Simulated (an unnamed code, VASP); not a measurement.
# CaFe2As2: VASP beside the unnamed code

Wanted: the spread between two codes on one cell, functional and k mesh. The cell is taken from a series of VASP runs on this material, whose earlier steps may have relaxed, scaled or displaced it; both programs get it as it stands.

Calculated with the unnamed code; plane waves, with VASP 6.6.1 beside it; single point at LDA, single point at PBE and single point at PBEsol, DFT+U.

## (1) Set-up

It takes space group Fmmm (No. 69, orthorhombic). The conventional cell has a = 5.488 Å, b = 5.495 Å, c = 11.802 Å, α = 90.00°, β = 90.00°, γ = 90.00°. Nearest to As lie 4 Fe at 2.45 Å and 1 As at 2.92 Å and 4 Ca at 3.11 Å. Nearest to Fe lie 4 As at 2.45 Å. Nearest to Ca lie 8 As at 3.11 Å. Farther neighbours are not listed.

As a file:

```xyz
5
Lattice="0.0000 2.7476 5.9012 2.7440 0.0000 5.9012 2.7440 2.7476 0.0000" Properties=species:S:1:pos:R:3 pbc="T T T"
As    2.7440    2.7476    1.4607
As    2.7440    2.7476   10.3417
Fe    4.1160    4.1214    8.8518
Fe    1.3720    1.3738    2.9506
Ca    2.7440    2.7476    5.9012
```

## (2) VASP: single point, LDA

With cell and atoms fixed, the geometry can't cause a difference; cores, projectors, grids and the points listed under the comparison can.

Lines of VASP's logs that name or quote its potential files are left out.

Contents of INCAR:

```
SYSTEM = CaFe2As2
PREC = Accurate
ENCUT = 400
EDIFF = 1E-06
NELM = 150
ISMEAR = 1
SIGMA = 0.15
LREAL = .FALSE.
ALGO = Normal
GGA = CA
NBANDS = 26
ISPIN = 2
MAGMOM = 0 0 3 -3 0
LMAXMIX = 4
LORBIT = 11
LWAVE = .FALSE.
LCHARG = .FALSE.
KPAR = 4
```

Contents of POSCAR:

```
CaFe2As2
1.0
    0.0000000000      2.7476037344      5.9011939204
    2.7440008356      0.0000000000      5.9011939204
    2.7440008356      2.7476037344      0.0000000000
As Fe Ca
2 2 1
Direct
    0.1237645000      0.1237645000      0.8762355000
    0.8762355000      0.8762355000      0.1237645000
    0.7500000000      0.7500000000      0.7500000000
    0.2500000000      0.2500000000      0.2500000000
    0.5000000000      0.5000000000      0.5000000000
```

Contents of KPOINTS:

```
Automatic mesh
0
Gamma
8 8 8
0 0 0
```

PAW data sets: As, Fe and Ca_sv (LDA family, release 64).

The run is started by

```sh
$ mpirun -np 4 vasp_std
```

Numbers of over 12 decimals in the logs are rounded to 6 here.

The program printed:

```text
[banner, memory and clock lines left out]
running    4 mpi-ranks, on    1 nodes
 distrk:  each k-point on    1 cores,    4 groups
 distr:  one band on    1 cores,    1 groups

 POSCAR found type information on POSCAR AsFeCa
 POSCAR found :  3 types and       5 ions
 LDA part: xc-table for (Slater(with rela. corr.)+CA(PZ))
 , standard interpolation
 POSCAR, INCAR and KPOINTS ok, starting setup
 FFT: planning ... GRIDC
 FFT: planning ... GRID_SOFT
 FFT: planning ... GRID
 WAVECAR not read
 entering main loop
       N       E                     dE             d eps       ncg     rms          rms(c)
DAV:   1     0.252519804404E+03    0.25252E+03   -0.13479E+04  9880   0.116E+03
DAV:   2    -0.166963673120E+02   -0.26922E+03   -0.25975E+03  9880   0.334E+02
DAV:   3    -0.362027496323E+02   -0.19506E+02   -0.18815E+02 16284   0.916E+01
DAV:   4    -0.371716950809E+02   -0.96895E+00   -0.95652E+00 14680   0.185E+01
DAV:   5    -0.372374605322E+02   -0.65765E-01   -0.65680E-01 17168   0.390E+00    0.191E+01
DAV:   6    -0.518936882824E+02   -0.14656E+02   -0.11811E+02 14888   0.131E+02    0.491E+01
DAV:   7    -0.337727399732E+02    0.18121E+02   -0.51958E+01 13760   0.978E+01    0.524E+00
DAV:   8    -0.338583223247E+02   -0.85582E-01   -0.55678E+00 16078   0.143E+01    0.254E+00
DAV:   9    -0.337638126212E+02    0.94510E-01   -0.60345E-01 16886   0.650E+00    0.870E-01
DAV:  10    -0.337635547882E+02    0.25783E-03   -0.52736E-02 13764   0.167E+00    0.317E-01
DAV:  11    -0.337623952050E+02    0.11596E-02   -0.40284E-03 16448   0.472E-01    0.284E-01
DAV:  12    -0.337618478611E+02    0.54734E-03   -0.13263E-03 14600   0.302E-01    0.838E-02
DAV:  13    -0.337618718035E+02   -0.23942E-04   -0.22089E-04 13600   0.136E-01    0.584E-02
DAV:  14    -0.337618735571E+02   -0.17536E-05   -0.37671E-05 17506   0.603E-02    0.351E-02
DAV:  15    -0.337618787129E+02   -0.51558E-05   -0.35229E-05 16536   0.715E-02    0.189E-02
DAV:  16    -0.337618803064E+02   -0.15935E-05   -0.60573E-06 10374   0.297E-02    0.128E-02
DAV:  17    -0.337618806369E+02   -0.33054E-06   -0.35406E-06  9146   0.173E-02
   1 F= -.33761881E+02 E0= -.33759621E+02  d E =-.677846E-02  mag=    -0.0000
```

Hardware: 4 MPI ranks of AMD EPYC 7R43 (Zen 3), shared host.

Parts of OUTCAR (step 2):

```text
ion  position               nearest neighbor table
   1  0.124  0.124  0.876-   4 2.45   4 2.45   3 2.45   3 2.45
   2  0.876  0.876  0.124-   3 2.45   3 2.45   4 2.45   4 2.45
   3  0.750  0.750  0.750-   2 2.45   2 2.45   1 2.45   1 2.45   4 2.74   4 2.74   4 2.75   4 2.75

  LATTYP: Found a face centered orthorhombic cell.
 ALAT       =     5.4880016712
 B/A-ratio  =     1.0013130094
 C/A-ratio  =     2.1505802199

 Subroutine GETGRP returns: Found  8 space group operations
 (whereof  8 operations were pure point group operations)

The static configuration has the point symmetry D_2h.

 Found     95 irreducible k-points:

   k-points           NKPTS =     95   k-points in BZ     NKDIM =     95   number of bands    NBANDS=     26

   dimension x,y,z NGX =    42 NGY =   42 NGZ =   28
   dimension x,y,z NGXF=    84 NGYF=   84 NGZF=   56

   ENCUT  =  400.0 eV  29.40 Ry    5.42 a.u.  10.62 10.61  6.33*2*pi/ulx,y,z

   NELECT =      36.0000    total number of electrons

 k-points in reciprocal lattice and weights: Automatic mesh
   0.00000000  0.00000000  0.00000000       0.002
   0.12500000 -0.00000000  0.00000000       0.016
   0.25000000 -0.00000000  0.00000000       0.016
   0.37500000 -0.00000000 -0.00000000       0.016
   0.50000000 -0.00000000  0.00000000       0.008
   0.12500000  0.12500000  0.00000000       0.004
   0.25000000  0.12500000  0.00000000       0.016
   0.37500000  0.12500000 -0.00000000       0.016
   0.50000000  0.12500000 -0.00000000       0.016
[...]
-0.12500000  0.37500000  0.50000000       0.004
   0.00000000  0.50000000  0.50000000       0.002

 average (electrostatic) potential at core
       1 -52.6807       2 -52.6807       3 -44.2692       4 -44.2692       5 -44.5071

 E-fermi :   5.2670

 spin component 1
 k-point     1 :       0.0000    0.0000    0.0000
  band No.  band energies     occupation
    ...
     13       3.2140      1.00000
     14       3.6592      1.00000
     15       4.8268      1.00013
     16       5.1358      1.00685
     17       5.1365      1.00586
     18       5.3136      0.25094
     19       5.8896     -0.00000
     20       6.0062     -0.00000
     21       6.9086     -0.00000
     22       6.9096     -0.00000
    ...

 k-point     2 :       0.1250   -0.0000    0.0000
  band No.  band energies     occupation
    ...
     13       3.2467      1.00000
     14       3.6992      1.00000
     15       4.7180      1.00000
     16       4.9409      1.00437
     17       5.0521      1.03050
     18       5.2930      0.35582
     19       5.6975     -0.00019
     20       6.0448     -0.00000
     21       6.7053     -0.00000
     22       6.9238     -0.00000
    ...

 k-point     3 :       0.2500   -0.0000    0.0000
  band No.  band energies     occupation
    ...
     14       3.7074      1.00000
     15       4.3935      1.00000
     16       4.8022      1.00005
     17       4.8151      1.00009
     18       5.2130      0.78386
     19       5.4639     -0.03441
     20       6.0654     -0.00000
     21       6.5531     -0.00000
     22       7.3842     -0.00000
     23       7.7229     -0.00000
    ...

 k-point     4 :       0.3750   -0.0000   -0.0000
  band No.  band energies     occupation
    ...
     14       3.6996      1.00000
     15       4.1481      1.00000
     16       4.4843      1.00000
     17       4.5941      1.00000
     18       5.1128      1.02779
     19       5.5064     -0.02325
     20       5.8679     -0.00000
     21       6.8184     -0.00000
     22       6.9413     -0.00000
     23       8.1588     -0.00000
    ...

 k-point     5 :       0.5000   -0.0000    0.0000
  band No.  band energies     occupation
    ...
     14       3.8765      1.00000
     15       3.8770      1.00000
     16       4.2265      1.00000
     17       4.5118      1.00000
     18       5.0650      1.03352
     19       5.7349     -0.00005
     20       5.7746     -0.00001
     21       6.2618     -0.00000
     22       7.3072     -0.00000
     23       8.1572     -0.00000
    ...

 k-point     6 :       0.1250    0.1250    0.0000
  band No.  band energies     occupation
    ...
     13       3.1781      1.00000
     14       3.6631      1.00000
     15       4.7393      1.00000
     16       5.1479      0.98849
     17       5.1489      0.98676
     18       5.3085      0.27574
     19       6.0064     -0.00000
     20       6.0202     -0.00000
     21       6.9771     -0.00000
     22       6.9776     -0.00000
    ...

  Total       -6.1531885     -6.2281589     -8.3440567     -0.0000000      0.0000000      0.0000000
  in kB     -110.7905150   -112.1403853   -150.2379358     -0.0000000      0.0000000      0.0000000
  external PRESSURE =    -124.3896120 kB  Pullay stress =       0.0000000 kB

  energy-cutoff  :      400.00
  volume of cell :       88.98
      direct lattice vectors                 reciprocal lattice vectors
     0.000000000  2.747603734  5.901193920    -0.182215688  0.181976751  0.084728617
     2.744000836  0.000000000  5.901193920     0.182215688 -0.181976751  0.084728617
     2.744000836  2.747603734  0.000000000     0.182215688  0.181976751 -0.084728617

 POSITION                                       TOTAL-FORCE (eV/Angst)
 -----------------------------------------------------------------------------------
      2.74400      2.74760      1.46072        -0.000000     -0.000000      2.403059
      2.74400      2.74760     10.34167        -0.000000     -0.000000     -2.403059
      4.11600      4.12141      8.85179        -0.000000      0.000000     -0.000000
      1.37200      1.37380      2.95060        -0.000000     -0.000000     -0.000000
      2.74400      2.74760      5.90119         0.000000     -0.000000      0.000000
 -----------------------------------------------------------------------------------
    total drift:                               -0.000000     -0.000000      0.000000

  FREE ENERGIE OF THE ION-ELECTRON SYSTEM (eV)
  ---------------------------------------------------
  free  energy   TOTEN  =       -33.7618806369 eV

  energy  without entropy=      -33.7551021757  energy(sigma->0) =      -33.75962115

 total charge
# of ion       s       p       d       tot
------------------------------------------
    1        1.223   1.547   0.060   2.831
    2        1.223   1.547   0.060   2.831
    3        0.371   0.423   6.358   7.152
    4        0.371   0.423   6.358   7.152
    5        2.030   5.836   0.276   8.142
--------------------------------------------------
tot          5.218   9.776  13.113  28.107

 magnetization (x)
# of ion       s       p       d       tot
------------------------------------------
    1        0.000   0.000   0.000   0.000
    2        0.000   0.000   0.000   0.000
    3        0.018   0.028   1.551   1.597
    4       -0.018  -0.028  -1.551  -1.597
    5        0.000   0.000   0.000   0.000
--------------------------------------------------
tot          0.000   0.000  -0.000  -0.000

[... 1 further part left out ...]
```

The run ends at a pressure of -12.44 GPa, with forces up to 2.4 eV/Å.

(Continued in part 2 of 3.)

[Lines on the potential files, build, host, timing and source positions are cut from VASP's logs without a mark.]

[Logs are printed without paths, hosts, clocks, repeated set-up lines and the standing remarks that a program may print on its own settings, such as how far it seeks lower states.]

[Hosts, paths, dates, database ids (printed as entryN), source tags and the programs' standing remarks are cut or masked in the printed files.]
